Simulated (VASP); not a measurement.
# Si (P6/mmm) in VASP: further runs

Si is run at these levels: PBE; tasks: single point.

Everything below comes from runs of VASP 6.6.1. Logs are shortened: lines on timing, memory, paths and dates and some standing lists are left out, and cuts for length are marked.

## 1. The cell of the first run

The structure is hexagonal, space group P6/mmm (No. 191). Conventional cell: a = 2.475 Å, b = 2.475 Å, c = 2.325 Å, α = 90.00°, β = 90.00°, γ = 120.00°. Si (site symmetry 6/mmm) has 8 Si at 2.32 to 2.48 Å within 3.1 Å.

This isn't the form of Si at room conditions, which is diamond.

## 2. Single point, PBE

File INCAR:

```
SYSTEM = Si
ALGO = Normal
EDIFF = 1E-6
ENCUT = 500
GGA = PE
GGA_COMPAT = .False.
ISIF = 2
ISMEAR = 1
LASPH = .True.
LCHARG = .False.
LREAL = .False.
LWAVE = .False.
NBANDS = 8
NELM = 120
PREC = Accurate
SIGMA = 0.1
```

File KPOINTS:

```
k-points
0
Gamma
  13 13 12
  0 0 0
```

File POSCAR:

```
Si
1.0
    2.4754140967      0.0000000000      0.0000000000
   -1.2377070484      2.1437713013      0.0000000000
    0.0000000000      0.0000000000      2.3245578360
Si
1
Direct
    0.0000000000      0.0000000000      0.0000000000
```

Potentials or basis: VASP PAW PBE potentials, release 64 (Si).

Launch:

```
$ cat potpaw_PBE.64/Si/POTCAR > POTCAR
$ mpirun -np 1 vasp_std > vasp.out
```

OUTCAR:

```text
SYSTEM = Si
   EDIFF = 1E-6
   ENCUT = 500
   GGA = PE
   ISIF = 2
   ISMEAR = 1
   LASPH = .True.
   LREAL = .False.
   NELM = 120
   PREC = Accurate

 ion  position               nearest neighbor table
   1  0.000  0.000  0.000-

  LATTYP: Found a hexagonal cell.
 ALAT       =     2.4754140967
 C/A-ratio  =     0.9390581718

  Lattice vectors:

 A1 = (   2.4754140967,   0.0000000000,   0.0000000000)
 A2 = (  -1.2377070484,   2.1437713013,   0.0000000000)
 A3 = (   0.0000000000,   0.0000000000,   2.3245578360)

Analysis of symmetry for initial positions (statically):
=====================================================================
 Subroutine PRICEL returns:
 Original cell was already a primitive cell.

 Routine SETGRP: Setting up the symmetry group for a
 hexagonal supercell.

 Subroutine GETGRP returns: Found 24 space group operations
 (whereof 24 operations were pure point group operations)
 out of a pool of 24 trial point group operations.

The static configuration has the point symmetry D_6h.

Analysis of symmetry for dynamics (positions and initial velocities):
=====================================================================
 Subroutine PRICEL returns:
 Original cell was already a primitive cell.

 Routine SETGRP: Setting up the symmetry group for a
 hexagonal supercell.

 Subroutine GETGRP returns: Found 24 space group operations
 (whereof 24 operations were pure point group operations)
 out of a pool of 24 trial point group operations.

The dynamic configuration has the point symmetry D_6h.

 Subroutine INISYM returns: Found 24 space group operations
 (whereof 24 operations are pure point group operations),
 and found     1 'primitive' translations

----------------------------------------------------------------------------------------

                                     Primitive cell

  volume of cell :      12.3358

  direct lattice vectors                    reciprocal lattice vectors
     2.475414097  0.000000000  0.000000000     0.403972815  0.233233834  0.000000000
    -1.237707048  2.143771301  0.000000000     0.000000000  0.466467668  0.000000000
     0.000000000  0.000000000  2.324557836     0.000000000  0.000000000  0.430189339

  length of vectors
     2.475414097  2.475413931  2.324557836     0.466467637  0.466467668  0.430189339

  position of ions in fractional coordinates (direct lattice)
     0.000000000  0.000000000  0.000000000

  ion indices of the primitive-cell ions
   primitive index   ion index
                 1           1

----------------------------------------------------------------------------------------

 KPOINTS: k-points

Automatic generation of k-mesh.
 Grid dimensions read from file:
 generate k-points for:   13   13   12

 Generating k-lattice:

  Cartesian coordinates                     Fractional coordinates (reciprocal lattice)
     0.031074832  0.017941064  0.000000000     0.076923077  0.000000000  0.000000000
     0.000000000  0.035882128  0.000000000     0.000000000  0.076923077  0.000000000
     0.000000000  0.000000000  0.035849112     0.000000000  0.000000000  0.083333333

  Length of vectors
     0.035882126  0.035882128  0.035849112

  Shift w.r.t. Gamma in fractional coordinates (k-lattice)
     0.000000000  0.000000000  0.000000000

 Subroutine IBZKPT returns following result:
 ===========================================

 Found    147 irreducible k-points:

 Following reciprocal coordinates:
            Coordinates               Weight
  0.000000  0.000000  0.000000      1.000000
  0.076923  0.000000  0.000000      6.000000
  0.153846  0.000000  0.000000      6.000000
  0.230769  0.000000  0.000000      6.000000
  0.307692  0.000000  0.000000      6.000000
  0.384615  0.000000  0.000000      6.000000
[... 16 lines left out ...]
  0.076923  0.000000  0.083333     12.000000
  0.153846  0.000000  0.083333     12.000000
 [... further k-points ...]
   k-points           NKPTS =    147   k-points in BZ     NKDIM =    147   number of bands    NBANDS=      8
   number of dos      NEDOS =    301   number of ions     NIONS =      1
   total plane-waves  NPLWV =   5832
   dimension x,y,z NGX =    18 NGY =   18 NGZ =   18
   dimension x,y,z NGXF=    36 NGYF=   36 NGZF=   36
   ions per type =               1
   NGX,Y,Z   is equivalent  to a cutoff of  12.09, 12.09, 12.87 a.u.
   NGXF,Y,Z  is equivalent  to a cutoff of  24.18, 24.18, 25.75 a.u.
 SYSTEM =  Si
   PREC   = accura    normal or accurate (medium, high low for compatibility)
   ISTART =      0    job   : 0-new  1-cont  2-samecut
   ICHARG =      2    charge: 1-file 2-atom 10-const
   ISPIN  =      1    spin polarized calculation?
   LNONCOLLINEAR =      F non collinear calculations
   LSORBIT =      F    spin-orbit coupling
   LASPH  =      T    aspherical Exc in radial PAW
   ENCUT  =  500.0 eV  36.75 Ry    6.06 a.u.   4.51  4.51  4.24*2*pi/ulx,y,z
   NELM   =    120;   NELMIN=  2; NELMDL= -5     # of ELM steps
   EDIFF  = 0.1E-05   stopping-criterion for ELM
   LREAL  =      F    real-space projection
   EDIFFG = 0.1E-04   stopping-criterion for IOM
   NSW    =      0    number of steps for IOM
   IBRION =     -1    ionic relax: 0-MD 1-quasi-New 2-CG
   NFREE  =      0    steps in history (QN), initial steepest desc. (CG)
   ISIF   =      2    stress and relaxation
   ISYM   =      2    0-nonsym 1-usesym 2-fastsym
   POTIM  = 0.5000    time-step for ionic-motion
   TEBEG  =    0.0;   TEEND  =   0.0 temperature during run
   PSTRESS=    0.0 pullay stress
   NELECT =       4.0000    total number of electrons
   NUPDOWN=      -1.0000    fix difference up-down
   EMIN   =  10.00;   EMAX   =-10.00  energy-range for DOS
   EFERMI =   0.00;   METHOD = LEGACY
   ISMEAR =     1;   SIGMA  =   0.10  broadening in eV -4-tet -1-fermi 0-gaus
   EFERMI_NEDOS =   21; number of points for ismear=-14 and -15
   IALGO  =     38    algorithm
   IMIX   =      4    mixing-type and parameters
     AMIX     =   0.40;   BMIX     =  1.00
     AMIX_MAG =   1.60;   BMIX_MAG =  1.00
  volume/ion in A,a.u.               =      12.34        83.25
  Fermi-wavevector in a.u.,A,eV,Ry     =   1.124707  2.125387 17.210895  1.264965
  Thomas-Fermi vector in A             =   2.261380
   LORBIT       =      0    0 simple, 1 ext, 2 COOP (PROOUT), +10 PAW based schemes
   GGA     = PE    functional components
   LHFCALC =     F    Hartree Fock is set to
   AEXX    =    0.0000 exact exchange contribution
   IVDW    =     0    specifies the selected vdW correction
   LEPSILON=     F    determine dielectric tensor
   LRPA    =     F    only Hartree local field effects (RPA)
 non-spin polarized calculation
 Methfessel and Paxton  Order N= 1 SIGMA  =   0.10
  energy-cutoff  :      500.00
  volume of cell :       12.34
 maximum number of plane-waves:       332
 NGX is ok and might be reduce to    18
   NGX =  9   NGY =  9   NGZ =  9

 number of electron       4.0000000 magnetization

 Free energy of the ion-electron system (eV)
  ---------------------------------------------------
  ext. energy  EPLUGINS =         0.00000000
  ---------------------------------------------------
  free energy    TOTEN  =        -4.87184023 eV

  energy without entropy =       -4.87097979  energy(sigma->0) =       -4.87155342

 E-fermi :  12.0965     XC(G=0): -11.7857

 val. band max:       12.0795483375   @ k =   0.3846   0.0769   0.4167
 cond. band min:      12.1062097566   @ k =   0.3077   0.2308   0.3333
 fundamental gap:      0.0266614190
 Fermi energy:        12.0964539876

 k-point     1 :       0.0000    0.0000    0.0000
  band No.  band energies     occupation
      1      -3.6827      2.00000
      2      19.7352      0.00000
      3      21.4840      0.00000
      4      24.4552      0.00000
      5      24.4552      0.00000
      6      25.0652      0.00000
      7      25.0652      0.00000
      8      30.8276      0.00000

 k-point     2 :       0.0769    0.0000    0.0000
  band No.  band energies     occupation
      1      -3.4959      2.00000
      2      19.2583      0.00000
      3      21.6384      0.00000
      4      22.3326      0.00000
      5      22.8426      0.00000
      6      25.7887      0.00000
      7      26.9957      0.00000
      8      32.7510      0.00000

 k-point     3 :       0.1538    0.0000    0.0000
  band No.  band energies     occupation
      1      -2.9368      2.00000
      2      17.1047      0.00000
      3      20.7552      0.00000
      4      21.2781      0.00000
      5      22.1015      0.00000
      6      26.0412      0.00000
      7      29.5087      0.00000
      8      35.7724      0.00000

 k-point     4 :       0.2308    0.0000    0.0000
  band No.  band energies     occupation
      1      -2.0089      2.00000
      2      13.9534     -0.00000
      3      20.0244      0.00000
      4      20.0288      0.00000
      5      22.8728      0.00000
      6      26.5705      0.00000
      7      32.3208      0.00000
      8      36.2630      0.00000

 k-point     5 :       0.3077    0.0000    0.0000
  band No.  band energies     occupation
      1      -0.7181      2.00000
      2      10.8051      2.00000
      3      19.0854      0.00000
      4      19.4505      0.00000
      5      23.9507      0.00000
      6      27.5930      0.00000
      7      33.7169      0.00000
      8      35.3733      0.00000
[... 177 lines left out ...]
 k-point    22 :       0.0000    0.0000    0.0833
  band No.  band energies     occupation
      1      -3.4981      2.00000
      2      17.0936      0.00000
      3      24.0480      0.00000
      4      24.5938      0.00000
      5      24.5938      0.00000
      6      25.2152      0.00000
      7      25.2152      0.00000
      8      31.0074      0.00000

 k-point    23 :       0.0769    0.0000    0.0833
  band No.  band energies     occupation
      1      -3.3115      2.00000
      2      17.1005      0.00000
      3      21.8057      0.00000
      4      22.9901      0.00000
      5      24.0312      0.00000
      6      26.3519      0.00000
      7      27.1348      0.00000
      8      32.9252      0.00000

 k-point    24 :       0.1538    0.0000    0.0833
  band No.  band energies     occupation
      1      -2.7529      2.00000
      2      16.5621      0.00000
      3      19.1852      0.00000
      4      21.4287      0.00000
      5      23.2820      0.00000
      6      27.3407      0.00000
      7      29.6373      0.00000
      8      35.6120      0.00000

 [... further k-points ...]

------------------------ aborting loop because EDIFF is reached ----------------------------------------

  FORCE on cell =-STRESS in cart. coord.  units (eV):
  Direction    XX          YY          ZZ          XY          YZ          ZX
  --------------------------------------------------------------------------------------
  -------------------------------------------------------------------------------------
  Total        2.3955979      2.3955975      3.0095070     -0.0000000      0.0000000      0.0000000
  in kB      311.1414315    311.1413760    390.8762378     -0.0000000      0.0000000      0.0000000
  external PRESSURE =     337.7196817 kB  Pullay stress =       0.0000000 kB

 VOLUME and BASIS-vectors are now :
 -----------------------------------------------------------------------------
  energy-cutoff  :      500.00
  volume of cell :       12.34
      direct lattice vectors                 reciprocal lattice vectors
     2.475414097  0.000000000  0.000000000     0.403972815  0.233233834  0.000000000
    -1.237707048  2.143771301  0.000000000     0.000000000  0.466467668  0.000000000
     0.000000000  0.000000000  2.324557836     0.000000000  0.000000000  0.430189339

 POSITION                                       TOTAL-FORCE (eV/Angst)
 -----------------------------------------------------------------------------------
      0.00000      0.00000      0.00000         0.000000      0.000000      0.000000
 -----------------------------------------------------------------------------------
    total drift:                               -0.000000     -0.000000      0.000000

  FREE ENERGIE OF THE ION-ELECTRON SYSTEM (eV)
  ---------------------------------------------------
  free  energy   TOTEN  =        -4.8718402303 eV

  energy  without entropy=       -4.8709797852  energy(sigma->0) =       -4.87155342
```

It took 12 s on 1 thread of AMD EPYC 7R13, shared host; peak memory 0.09 GiB.

Results:

| Property | Result |
| --- | --- |
| Free energy | -4.8718 eV |
| Pressure | 33.8 GPa |
| Band gap on the k mesh | zero (bands 2 and 3 overlap by 12.32 eV) |

Stress tensor (GPa, compression positive):
```
31.11  0.00  0.00
 0.00 31.11  0.00
 0.00  0.00 39.09
```

Caveat: the stress differs along the axes, from 31 to 39 GPa.

## 3. Single point, PBE

This run uses another cell than the first one, of 12.60 Å³/atom.

File INCAR:

```
SYSTEM = Si
ALGO = Normal ; EDIFF = 1E-6
ENCUT = 500 ; GGA = PE
GGA_COMPAT = .False. ; ISIF = 2
ISMEAR = 1 ; LASPH = .True.
LCHARG = .False. ; LREAL = .False.
LWAVE = .False. ; NBANDS = 8
NELM = 120 ; PREC = Accurate
SIGMA = 0.1
```

KPOINTS is that of step 2.

File POSCAR:

```
Si
1.0
    2.4928471647      0.0000000000      0.0000000000
   -1.2464235824      2.1588687797      0.0000000000
    0.0000000000      0.0000000000      2.3409285010
Si
1
Direct
    0.0000000000      0.0000000000      0.0000000000
```

Potentials or basis: VASP PAW PBE potentials, release 64 (Si).

Launch:

```
$ cat potpaw_PBE.64/Si/POTCAR > POTCAR
$ mpirun -np 1 vasp_std > vasp.out
```

It took 11 s on 1 thread of AMD EPYC 7R13, shared host; peak memory 0.09 GiB.

The run converged. Its results:

```yaml
Free_energy: -4.9232 eV
Pressure: 28.9 GPa
Band_gap_on_the_k_mesh: zero (bands 2 and 3 overlap by 12.20 eV)
```

Stress tensor (GPa, compression positive):
```
26.43  0.00  0.00
 0.00 26.43  0.00
 0.00  0.00 33.96
```

Levels at points of the mesh, in eV from the Fermi level:
```csv
k point,band 1,band 2,band 3,band 4,band 5,band 6,band 7
"(0.00, 0.00, 0.00)",-15.58,7.62,9.21,12.09,12.09,12.87,12.87
"(0.00, 0.00, 0.50)",-9.84,-8.32,16.02,16.02,16.64,16.64,17.66
```

Caveat: the stress differs along the axes, from 26 to 34 GPa.

## 4. Single point, PBE

This run uses another cell than the first one, of 12.86 Å³/atom.

INCAR, as its differences from that of step 3:

```diff
@@ -5,3 +5,4 @@
 ISMEAR = 1 ; LASPH = .True.
-LCHARG = .False. ; LREAL = .False.
+LCHARG = .True. ; LELF = .True.
+LREAL = .False. ; LVHAR = .True.
 LWAVE = .False. ; NBANDS = 8
```

KPOINTS is that of step 3.

File POSCAR:

```
Si
1.0
    2.5100397574      0.0000000000      0.0000000000
   -1.2550198787      2.1737580004      0.0000000000
    0.0000000000      0.0000000000      2.3570733456
Si
1
Direct
    0.0000000000      0.0000000000      0.0000000000
```

Launch:

```
$ cat potpaw_PBE.64/Si/POTCAR > POTCAR
$ mpirun -np 1 vasp_std > vasp.out
```

Wall time 12 s (1 thread of AMD EPYC 7R13, shared host); peak memory 0.09 GiB.

The run converged. Its results:

- Free energy: -4.9670 eV
- Pressure: 24.6 GPa
- Band gap on the k mesh: zero (bands 2 and 3 overlap by 12.09 eV)

Stress tensor (GPa, compression positive):
```
22.21  0.00  0.00
 0.00 22.21  0.00
 0.00  0.00 29.24
```

Levels at points of the mesh, in eV from the Fermi level:
```tsv
k point	band 1	band 2	band 3	band 4	band 5	band 6
(0.00, 0.00, 0.00)	-15.38	7.60	9.04	11.83	11.83	12.78
(0.00, 0.00, 0.50)	-9.76	-8.17	15.87	15.87	16.25	16.25
```

Caveat: the stress differs along the axes, from 22 to 29 GPa.

## 5. Single point, PBE

This run uses another cell than the first one, of 13.12 Å³/atom.

File INCAR:

```
SYSTEM = Si
ALGO = Normal ; EDIFF = 1E-6
ENCUT = 500 ; GGA = PE
GGA_COMPAT = .FALSE. ; ISIF = 2
ISMEAR = 1 ; LASPH = .TRUE.
LCHARG = .FALSE. ; LREAL = .FALSE.
LWAVE = .FALSE. ; NBANDS = 8
NELM = 120 ; PREC = Accurate
SIGMA = 0.1
```

File KPOINTS:

```
k-points
0
G
  13 13 12
  0 0 0
```

File POSCAR:

```
Si
1.0
    2.5270000000      0.0000000000      0.0000000000
   -1.2635000000      2.1884460000      0.0000000000
    0.0000000000      0.0000000000      2.3730000000
Si
1
Direct
    0.0000000000      0.0000000000      0.0000000000
```

Launch:

```
$ cat potpaw_PBE.64/Si/POTCAR > POTCAR
$ mpirun -np 1 vasp_std > vasp.out
```

Run time: 12 s. Hardware: 1 thread of AMD EPYC 7R13, shared host; peak memory 0.09 GiB.

The run converged. Its results:

```
Free energy            : -5.0039 eV
Pressure               : 20.5 GPa
Band gap on the k mesh : zero (bands 2 and 3 overlap by 11.98 eV)
```

Stress tensor (GPa, compression positive):
```
18.40  0.00  0.00
 0.00 18.40  0.00
 0.00  0.00 24.73
```

Levels at points of the mesh, in eV from the Fermi level:
```csv
k point,band 1,band 2,band 3,band 4,band 5,band 6
"(0.00, 0.00, 0.00)",-15.20,7.58,8.88,11.57,11.57,12.68
"(0.00, 0.00, 0.50)",-9.69,-8.03,15.73,15.73,15.87,15.87
```

Caveat: the stress differs along the axes, from 18 to 25 GPa.

## 6. Single point, PBE

This run uses another cell than the first one, of 13.39 Å³/atom.

File INCAR:

```
SYSTEM = Si
PREC = Accurate
ENCUT = 500
EDIFF = 1E-6
ISMEAR = 1
SIGMA = 0.1
LREAL = .FALSE.
LASPH = .TRUE.
NELM = 120
ALGO = Normal
ISIF = 2
LWAVE = .FALSE.
LCHARG = .FALSE.
GGA = PE
NBANDS = 8
GGA_COMPAT = .FALSE.
```

File KPOINTS:

```
Automatic mesh
0
G
  13 13 12
  0 0 0
```

File POSCAR:

```
Si
1.0
    2.5437355871      0.0000000000      0.0000000000
   -1.2718677935      2.2029394422      0.0000000000
    0.0000000000      0.0000000000      2.3887156898
Si
1
Direct
    0.0000000000      0.0000000000      0.0000000000
```

Potentials or basis: VASP PAW PBE potentials, release 64 (Si).

Launch:

```
$ cat potpaw_PBE.64/Si/POTCAR > POTCAR
$ mpirun -np 1 vasp_std > vasp.out
```

It took 13 s on 1 thread of AMD EPYC 7R13, shared host; peak memory 0.09 GiB.

Results (log left out):

```
Free energy            : -5.0344 eV
Pressure               : 16.8 GPa
Band gap on the k mesh : zero (bands 2 and 3 overlap by 11.87 eV)
```

Stress tensor (GPa, compression positive):
```
14.96  0.00  0.00
 0.00 14.96  0.00
 0.00  0.00 20.36
```

Levels at points of the mesh, in eV from the Fermi level:
| k point | band 1 | band 2 | band 3 | band 4 | band 5 | band 6 |
| --- | --- | --- | --- | --- | --- | --- |
| (0.00, 0.00, 0.00) | -15.03 | 7.54 | 8.71 | 11.32 | 11.32 | 12.58 |
| (0.00, 0.00, 0.50) | -9.62 | -7.90 | 15.49 | 15.49 | 15.58 | 15.58 |

Caveat: the stress differs along the axes, from 15 to 20 GPa.

## 7. Summary

| cell | gap on the mesh (eV) | pressure (GPa) |
| --- | --- | --- |
| a = 2.475, b = 2.475, c = 2.325 Å, angles 90.0, 90.0, 120.0°, 1 atom | none | 33.8 |
| a = 2.493, b = 2.493, c = 2.341 Å, angles 90.0, 90.0, 120.0°, 1 atom | none | 28.9 |
| a = 2.510, b = 2.510, c = 2.357 Å, angles 90.0, 90.0, 120.0°, 1 atom | none | 24.6 |
| a = 2.527, b = 2.527, c = 2.373 Å, angles 90.0, 90.0, 120.0°, 1 atom | none | 20.5 |
| a = 2.544, b = 2.544, c = 2.389 Å, angles 90.0, 90.0, 120.0°, 1 atom | none | 16.8 |

Alike in all rows: task single point; level PBE; potentials or basis VASP PAW PBE potentials, release 64 (Si); no spin polarisation; k mesh 13 × 13 × 12; cutoff (eV) 500; smearing methfessel-paxton 0.1 eV.

Caveats: the stress differs along the axes, from 31 to 39 GPa (at least some runs); the stress differs along the axes, from 26 to 34 GPa (at least some runs); the stress differs along the axes, from 22 to 29 GPa (at least some runs); the stress differs along the axes, from 18 to 25 GPa (at least some runs); the stress differs along the axes, from 15 to 20 GPa (at least some runs).

Total energies depend on the potentials used, so only differences within one code and one set of settings carry meaning.
